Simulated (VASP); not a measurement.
# Li (I4/mmm) in VASP: further runs

Runs on Li. Level: PBEsol. Tasks: single point.

Program: VASP 6.6.1. These are calculated values, not measurements. Logs are shortened: lines on timing, memory, paths and dates and some standing lists are left out, and cuts for length are marked.

### Step 1. The structure

The structure is tetragonal, space group I4/mmm (No. 139). The conventional cell has a = 3.599 Å, b = 3.599 Å, c = 3.311 Å, α = 90.00°, β = 90.00°, γ = 90.00°. Li (site symmetry 4/mmm) has 10 Li at 3.04 to 3.31 Å as nearest neighbours.

This isn't the form of Li at room conditions, which is bcc.

### Step 2. Single point, PBEsol

Input file INCAR:

```
PREC = Accurate
ENCUT = 520
EDIFF = 1E-6
ISMEAR = 0
SIGMA = 0.15
LREAL = F
LASPH = T
NELM = 80
ALGO = Fast
ISIF = 2
LWAVE = F
LCHARG = F
GGA = PS
NBANDS = 8
```

Input file KPOINTS:

```
regular mesh
0
Gamma
  22 22 22
```

Input file POSCAR:

```
Li
1.0
   -1.7993215147      1.7993215147      1.6553757936
    1.7993215147     -1.7993215147      1.6553757936
    1.7993215147      1.7993215147     -1.6553757936
Li
1
Direct
    0.0000000000      0.0000000000      0.0000000000
```

Potentials or basis: VASP PAW PBE potentials, release 64 (Li_sv).

On the command line:

```sh
cat potpaw_PBE.64/Li_sv/POTCAR > POTCAR
mpirun -np 1 vasp_std > vasp.out
```

OUTCAR:

```text
PREC = Accurate
   ENCUT = 520
   EDIFF = 1E-6
   ISMEAR = 0
   LREAL = F
   LASPH = T
   NELM = 80
   ISIF = 2
   GGA = PS

 ion  position               nearest neighbor table
   1  0.000  0.000  0.000-

  LATTYP: Found a body centered tetragonal cell.
 ALAT       =     3.5986430294
 C/A-ratio  =     0.9200000000

  Lattice vectors:

 A1 = (  -1.7993215147,   1.7993215147,   1.6553757936)
 A2 = (   1.7993215147,  -1.7993215147,   1.6553757936)
 A3 = (   1.7993215147,   1.7993215147,  -1.6553757936)

Analysis of symmetry for initial positions (statically):
=====================================================================
 Subroutine PRICEL returns:
 Original cell was already a primitive cell.

 Routine SETGRP: Setting up the symmetry group for a
 body centered tetragonal supercell.

 Subroutine GETGRP returns: Found 16 space group operations
 (whereof 16 operations were pure point group operations)
 out of a pool of 16 trial point group operations.

The static configuration has the point symmetry D_4h.

Analysis of symmetry for dynamics (positions and initial velocities):
=====================================================================
 Subroutine PRICEL returns:
 Original cell was already a primitive cell.

 Routine SETGRP: Setting up the symmetry group for a
 body centered tetragonal supercell.

 Subroutine GETGRP returns: Found 16 space group operations
 (whereof 16 operations were pure point group operations)
 out of a pool of 16 trial point group operations.

The dynamic configuration has the point symmetry D_4h.

 Subroutine INISYM returns: Found 16 space group operations
 (whereof 16 operations are pure point group operations),
 and found     1 'primitive' translations

----------------------------------------------------------------------------------------

                                     Primitive cell

  volume of cell :      21.4375

  direct lattice vectors                    reciprocal lattice vectors
    -1.799321515  1.799321515  1.655375794     0.000000000  0.277882522  0.302046219
     1.799321515 -1.799321515  1.655375794     0.277882522  0.000000000  0.302046219
     1.799321515  1.799321515 -1.655375794     0.277882522  0.277882522  0.000000000

  length of vectors
     3.035685235  3.035685235  3.035685235     0.410427356  0.410427356  0.392985231

  position of ions in fractional coordinates (direct lattice)
     0.000000000  0.000000000  0.000000000

  ion indices of the primitive-cell ions
   primitive index   ion index
                 1           1

----------------------------------------------------------------------------------------

 KPOINTS: regular mesh

Automatic generation of k-mesh.
 Grid dimensions read from file:
 generate k-points for:   22   22   22

 Generating k-lattice:

  Cartesian coordinates                     Fractional coordinates (reciprocal lattice)
     0.000000000  0.012631024  0.013729374     0.045454545  0.000000000  0.000000000
     0.012631024  0.000000000  0.013729374     0.000000000  0.045454545  0.000000000
     0.012631024  0.012631024  0.000000000     0.000000000  0.000000000  0.045454545

  Length of vectors
     0.018655789  0.018655789  0.017862965

  Shift w.r.t. Gamma in fractional coordinates (k-lattice)
     0.000000000  0.000000000  0.000000000

 Subroutine IBZKPT returns following result:
 ===========================================

 Found    834 irreducible k-points:

 Following reciprocal coordinates:
            Coordinates               Weight
  0.000000  0.000000  0.000000      1.000000
  0.045455  0.000000 -0.000000      8.000000
  0.090909  0.000000 -0.000000      8.000000
  0.136364  0.000000  0.000000      8.000000
  0.181818  0.000000  0.000000      8.000000
  0.227273  0.000000 -0.000000      8.000000
[... 16 lines left out ...]
  0.500000  0.045455  0.000000     16.000000
 -0.454545  0.045455  0.000000     16.000000
 [... further k-points ...]
   k-points           NKPTS =    834   k-points in BZ     NKDIM =    834   number of bands    NBANDS=      8
   number of dos      NEDOS =    301   number of ions     NIONS =      1
   total plane-waves  NPLWV =  13824
   dimension x,y,z NGX =    24 NGY =   24 NGZ =   24
   dimension x,y,z NGXF=    48 NGYF=   48 NGZF=   48
   ions per type =               1
   NGX,Y,Z   is equivalent  to a cutoff of  13.14, 13.14, 13.14 a.u.
   NGXF,Y,Z  is equivalent  to a cutoff of  26.29, 26.29, 26.29 a.u.
 SYSTEM =  unknown system
   PREC   = accura    normal or accurate (medium, high low for compatibility)
   ISTART =      0    job   : 0-new  1-cont  2-samecut
   ICHARG =      2    charge: 1-file 2-atom 10-const
   ISPIN  =      1    spin polarized calculation?
   LNONCOLLINEAR =      F non collinear calculations
   LSORBIT =      F    spin-orbit coupling
   LASPH  =      T    aspherical Exc in radial PAW
   ENCUT  =  520.0 eV  38.22 Ry    6.18 a.u.   5.64  5.64  5.64*2*pi/ulx,y,z
   NELM   =     80;   NELMIN=  2; NELMDL= -5     # of ELM steps
   EDIFF  = 0.1E-05   stopping-criterion for ELM
   LREAL  =      F    real-space projection
   EDIFFG = 0.1E-04   stopping-criterion for IOM
   NSW    =      0    number of steps for IOM
   IBRION =     -1    ionic relax: 0-MD 1-quasi-New 2-CG
   NFREE  =      0    steps in history (QN), initial steepest desc. (CG)
   ISIF   =      2    stress and relaxation
   ISYM   =      2    0-nonsym 1-usesym 2-fastsym
   POTIM  = 0.5000    time-step for ionic-motion
   TEBEG  =    0.0;   TEEND  =   0.0 temperature during run
   PSTRESS=    0.0 pullay stress
   NELECT =       3.0000    total number of electrons
   NUPDOWN=      -1.0000    fix difference up-down
   EMIN   =  10.00;   EMAX   =-10.00  energy-range for DOS
   EFERMI =   0.00;   METHOD = LEGACY
   ISMEAR =     0;   SIGMA  =   0.15  broadening in eV -4-tet -1-fermi 0-gaus
   EFERMI_NEDOS =   21; number of points for ismear=-14 and -15
   IALGO  =     68    algorithm
   IMIX   =      4    mixing-type and parameters
     AMIX     =   0.40;   BMIX     =  1.00
     AMIX_MAG =   1.60;   BMIX_MAG =  1.00
  volume/ion in A,a.u.               =      21.44       144.67
  Fermi-wavevector in a.u.,A,eV,Ry     =   0.849944  1.606162  9.828924  0.722406
  Thomas-Fermi vector in A             =   1.965845
   LORBIT       =      0    0 simple, 1 ext, 2 COOP (PROOUT), +10 PAW based schemes
   GGA     = PS    functional components
   LHFCALC =     F    Hartree Fock is set to
   AEXX    =    0.0000 exact exchange contribution
   IVDW    =     0    specifies the selected vdW correction
   LEPSILON=     F    determine dielectric tensor
   LRPA    =     F    only Hartree local field effects (RPA)
 non-spin polarized calculation
 RMM-DIIS sequential band-by-band and
 Gauss-broadening in eV      SIGMA  =   0.15
  energy-cutoff  :      520.00
  volume of cell :       21.44
 maximum number of plane-waves:       590
   NGX = 11   NGY = 11   NGZ = 11

 number of electron       3.0000001 magnetization

 Free energy of the ion-electron system (eV)
  ---------------------------------------------------
  ext. energy  EPLUGINS =         0.00000000
  ---------------------------------------------------
  free energy    TOTEN  =        -1.96558173 eV

  energy without entropy =       -1.96059695  energy(sigma->0) =       -1.96308934

 E-fermi :   0.4822     XC(G=0):  -6.8830

 val. band max:        0.4752466587   @ k =   0.5000   0.1818   0.0000
 cond. band min:       0.4924128953   @ k =   0.5000   0.5000   0.0000
 fundamental gap:      0.0171662366
 Fermi energy:         0.4821975126

 k-point     1 :       0.0000    0.0000    0.0000
  band No.  band energies     occupation
      1     -45.5485      2.00000
      2      -3.0060      2.00000
      3      14.2533      0.00000
      4      14.2533      0.00000
      5      14.9081      0.00000
      6      17.8875      0.00000
      7      19.2764      0.00000
      8      19.8942      0.00000

 k-point     2 :       0.0455    0.0000   -0.0000
  band No.  band energies     occupation
      1     -45.5481      2.00000
      2      -2.9666      2.00000
      3      14.0328      0.00000
      4      14.1468      0.00000
      5      14.7259      0.00000
      6      17.9002      0.00000
      7      18.5841      0.00000
      8      19.3370      0.00000

 k-point     3 :       0.0909    0.0000   -0.0000
  band No.  band energies     occupation
      1     -45.5471      2.00000
      2      -2.8481      2.00000
      3      13.5157      0.00000
      4      13.7504      0.00000
      5      14.2060      0.00000
      6      17.3856      0.00000
      7      17.5072      0.00000
      8      19.3573      0.00000

 k-point     4 :       0.1364    0.0000    0.0000
  band No.  band energies     occupation
      1     -45.5455      2.00000
      2      -2.6506      2.00000
      3      12.7499      0.00000
      4      12.9031      0.00000
      5      13.7043      0.00000
      6      16.5801      0.00000
      7      16.8670      0.00000
      8      19.2940      0.00000

 k-point     5 :       0.1818    0.0000    0.0000
  band No.  band energies     occupation
      1     -45.5435      2.00000
      2      -2.3740      2.00000
      3      11.3837      0.00000
      4      12.2981      0.00000
      5      13.2581      0.00000
      6      15.8012      0.00000
      7      16.5569      0.00000
      8      19.3988      0.00000
[... 177 lines left out ...]
 k-point    22 :       0.4545    0.0455    0.0000
  band No.  band energies     occupation
      1     -45.5314      2.00000
      2       0.8510      0.00051
      3       3.8328      0.00000
      4       9.9968      0.00000
      5      11.0285      0.00000
      6      13.7041      0.00000
      7      16.7068      0.00000
      8      21.8101      0.00000

 k-point    23 :       0.5000    0.0455    0.0000
  band No.  band energies     occupation
      1     -45.5314      2.00000
      2       0.8298      0.00105
      3       3.8606      0.00000
      4       9.9586      0.00000
      5      11.0489      0.00000
      6      13.7259      0.00000
      7      16.7510      0.00000
      8      22.0546      0.00000

 k-point    24 :      -0.4545    0.0455    0.0000
  band No.  band energies     occupation
      1     -45.5321      2.00000
      2       0.3809      1.66038
      3       4.5056      0.00000
      4      10.0112      0.00000
      5      11.1601      0.00000
      6      13.8484      0.00000
      7      16.7451      0.00000
      8      22.0175      0.00000

 [... further k-points ...]
[... 5 lines left out ...]
  --------------------------------------------------------------------------------------
  -------------------------------------------------------------------------------------
  Total       -0.1136160     -0.1136160     -0.0743072      0.0000000      0.0000000      0.0000000
  in kB       -8.4913370     -8.4913370     -5.5535044      0.0000000      0.0000000      0.0000000
  external PRESSURE =      -7.5120595 kB  Pullay stress =       0.0000000 kB

 VOLUME and BASIS-vectors are now :
 -----------------------------------------------------------------------------
  energy-cutoff  :      520.00
  volume of cell :       21.44
      direct lattice vectors                 reciprocal lattice vectors
    -1.799321515  1.799321515  1.655375794     0.000000000  0.277882522  0.302046219
     1.799321515 -1.799321515  1.655375794     0.277882522  0.000000000  0.302046219
     1.799321515  1.799321515 -1.655375794     0.277882522  0.277882522  0.000000000

 POSITION                                       TOTAL-FORCE (eV/Angst)
 -----------------------------------------------------------------------------------
      0.00000      0.00000      0.00000        -0.000000      0.000000     -0.000000
 -----------------------------------------------------------------------------------
    total drift:                               -0.000000      0.000000      0.000000

  FREE ENERGIE OF THE ION-ELECTRON SYSTEM (eV)
  ---------------------------------------------------
  free  energy   TOTEN  =        -1.9655817261 eV

  energy  without entropy=       -1.9605969523  energy(sigma->0) =       -1.96308934
```

It took 45 s on 1 thread of Intel Xeon 6975P-C (Granite Rapids), shared host; peak memory 0.22 GiB.

What came out:

```yaml
Free_energy: -1.9656 eV
Band_gap_on_the_k_mesh: none (metal or under the smearing width)
```

Levels at points of the mesh, in eV from the Fermi level:
| k point | band 1 | band 2 | band 3 | band 4 | band 5 |
| --- | --- | --- | --- | --- | --- |
| (0.00, 0.00, 0.00) | -46.03 | -3.49 | 13.77 | 13.77 | 14.43 |
| (0.50, 0.00, 0.00) | -46.01 | 0.39 | 3.27 | 9.66 | 10.92 |
| (0.50, 0.50, 0.00) | -46.02 | 0.01 | 2.75 | 10.78 | 12.43 |
| (0.50, 0.50, 0.50) | -46.00 | 4.75 | 4.75 | 6.58 | 6.97 |

Caveat: the cutoff is under 1.25 times the usual one of these potentials, so pressure, stress and relaxed cells hold a basis-set (Pulay) error; the PAW data sets were made with another functional, which shifts forces and pressure a little.

### Step 3. Single point, PBEsol

Input file INCAR:

```
PREC = Accurate
ENCUT = 520
EDIFF = 1E-6
ISMEAR = 0
SIGMA = 0.15
LREAL = False
LASPH = True
NELM = 100
ALGO = Fast
ISIF = 2
LWAVE = False
LCHARG = False
GGA = PS
NBANDS = 8
```

KPOINTS is that of step 2.

Input file POSCAR:

```
Li
1.0
   -1.6952762858      1.6952762858      1.8648039143
    1.6952762858     -1.6952762858      1.8648039143
    1.6952762858      1.6952762858     -1.8648039143
Li
1
Direct
    0.0000000000      0.0000000000      0.0000000000
```

Potentials or basis: VASP PAW PBE potentials, release 64 (Li_sv).

On the command line:

```sh
cat potpaw_PBE.64/Li_sv/POTCAR > POTCAR
mpirun -np 1 vasp_std > vasp.out
```

Run time: 54 s. Hardware: 1 thread of Intel Xeon 6975P-C (Granite Rapids), shared host; peak memory 0.22 GiB.

Results (log left out):

* Free energy: -1.9660 eV
* Band gap on the k mesh: none (metal or under the smearing width)

Levels at points of the mesh, in eV from the Fermi level:
| k point | band 1 | band 2 | band 3 | band 4 | band 5 | band 6 |
| --- | --- | --- | --- | --- | --- | --- |
| (0.00, 0.00, 0.00) | -46.03 | -3.49 | 13.81 | 14.08 | 14.08 | 18.04 |
| (0.50, 0.00, 0.00) | -46.02 | 0.12 | 2.91 | 10.44 | 11.97 | 13.78 |
| (0.50, 0.50, 0.00) | -46.02 | 0.54 | 3.45 | 9.24 | 10.32 | 12.06 |
| (0.50, 0.50, 0.50) | -46.01 | 4.05 | 6.02 | 6.02 | 6.76 | 8.18 |

Caveat: the cutoff is under 1.25 times the usual one of these potentials, so pressure, stress and relaxed cells hold a basis-set (Pulay) error; the PAW data sets were made with another functional, which shifts forces and pressure a little.

### Step 4. Single point, PBEsol

Input file INCAR:

```
SYSTEM = Li
PREC = Accurate
ENCUT = 520
EDIFF = 1E-6
ISMEAR = 0
SIGMA = 0.15
LREAL = .False.
LASPH = .True.
NELM = 80
ALGO = Fast
ISIF = 2
LWAVE = .False.
LCHARG = .True.
GGA = PS
LELF = .True.
LVHAR = .True.
NBANDS = 8
```

Input file KPOINTS:

```
Automatic mesh
0
Gamma
  22 22 22
  0 0 0
```

Input file POSCAR:

```
Li
1.0
   -2.0202274282      2.0202274282      1.3131478283
    2.0202274282     -2.0202274282      1.3131478283
    2.0202274282      2.0202274282     -1.3131478283
Li
1
Direct
    0.0000000000      0.0000000000      0.0000000000
```

Potentials or basis: VASP PAW PBE potentials, release 64 (Li_sv).

On the command line:

```sh
cat potpaw_PBE.64/Li_sv/POTCAR > POTCAR
mpirun -np 1 vasp_std > vasp.out
```

OUTCAR:

```text
SYSTEM = Li
   PREC = Accurate
   ENCUT = 520
   EDIFF = 1E-6
   ISMEAR = 0
   LREAL = .False.
   LASPH = .True.
   NELM = 80
   ISIF = 2
   GGA = PS

 ion  position               nearest neighbor table
   1  0.000  0.000  0.000-

  LATTYP: Found a body centered tetragonal cell.
 ALAT       =     4.0404548564
 C/A-ratio  =     0.6500000000

  Lattice vectors:

 A1 = (  -2.0202274282,   2.0202274282,   1.3131478283)
 A2 = (   2.0202274282,  -2.0202274282,   1.3131478283)
 A3 = (   2.0202274282,   2.0202274282,  -1.3131478283)

Analysis of symmetry for initial positions (statically):
=====================================================================
 Subroutine PRICEL returns:
 Original cell was already a primitive cell.

 Routine SETGRP: Setting up the symmetry group for a
 body centered tetragonal supercell.

 Subroutine GETGRP returns: Found 16 space group operations
 (whereof 16 operations were pure point group operations)
 out of a pool of 16 trial point group operations.

The static configuration has the point symmetry D_4h.

[... 156 lines left out ...]
  free energy    TOTEN  =        -1.86553106 eV

  energy without entropy =       -1.86094382  energy(sigma->0) =       -1.86323744

 E-fermi :   0.4880     XC(G=0):  -6.8813

 val. band max:        0.4878471489   @ k =   0.5000   0.1818   0.0455
 cond. band min:       0.5041815954   @ k =  -0.3636   0.4545   0.2273
 fundamental gap:      0.0163344466
 Fermi energy:         0.4879859290

 k-point     1 :       0.0000    0.0000    0.0000
  band No.  band energies     occupation
      1     -45.7448      2.00000
      2      -2.9868      2.00000
      3      11.0594      0.00000
      4      11.0595      0.00000
      5      13.4025      0.00000
      6      16.2117      0.00000
      7      18.3514      0.00000
      8      24.4662      0.00000
[... 243 lines left out ...]
 k-point    24 :      -0.4545    0.0455   -0.0000
  band No.  band energies     occupation
      1     -45.7073      2.00000
      2       1.0574      0.00000
      3       6.0781      0.00000
      4       9.0133      0.00000
      5      10.1103      0.00000
      6      13.1413      0.00000
      7      16.1737      0.00000
      8      19.4700      0.00000

 [... further k-points ...]
[... 5 lines left out ...]
  --------------------------------------------------------------------------------------
  -------------------------------------------------------------------------------------
  Total       -0.4308402     -0.4308402      0.6806304      0.0000000      0.0000000      0.0000000
  in kB      -32.1997596    -32.1997596     50.8683659      0.0000000      0.0000000      0.0000000
  external PRESSURE =      -4.5103844 kB  Pullay stress =       0.0000000 kB

 VOLUME and BASIS-vectors are now :
 -----------------------------------------------------------------------------
  energy-cutoff  :      520.00
  volume of cell :       21.44
      direct lattice vectors                 reciprocal lattice vectors
    -2.020227428  2.020227428  1.313147828     0.000000000  0.247496887  0.380764442
     2.020227428 -2.020227428  1.313147828     0.247496887  0.000000000  0.380764442
     2.020227428  2.020227428 -1.313147828     0.247496887  0.247496887  0.000000000

 POSITION                                       TOTAL-FORCE (eV/Angst)
 -----------------------------------------------------------------------------------
      0.00000      0.00000      0.00000         0.000000     -0.000000      0.000000
 -----------------------------------------------------------------------------------
    total drift:                               -0.000000      0.000000      0.000000

  FREE ENERGIE OF THE ION-ELECTRON SYSTEM (eV)
  ---------------------------------------------------
  free  energy   TOTEN  =        -1.8655310602 eV

  energy  without entropy=       -1.8609438194  energy(sigma->0) =       -1.86323744
```

Wall time 58 s (1 thread of Intel Xeon 6975P-C (Granite Rapids), shared host); peak memory 0.22 GiB.

What came out:

```yaml
Free_energy: -1.8655 eV
Band_gap_on_the_k_mesh: none (metal or under the smearing width)
```

Caveat: the cutoff is under 1.25 times the usual one of these potentials, so pressure, stress and relaxed cells hold a basis-set (Pulay) error; the PAW data sets were made with another functional, which shifts forces and pressure a little.

(Part 1 of 2 ends here.)
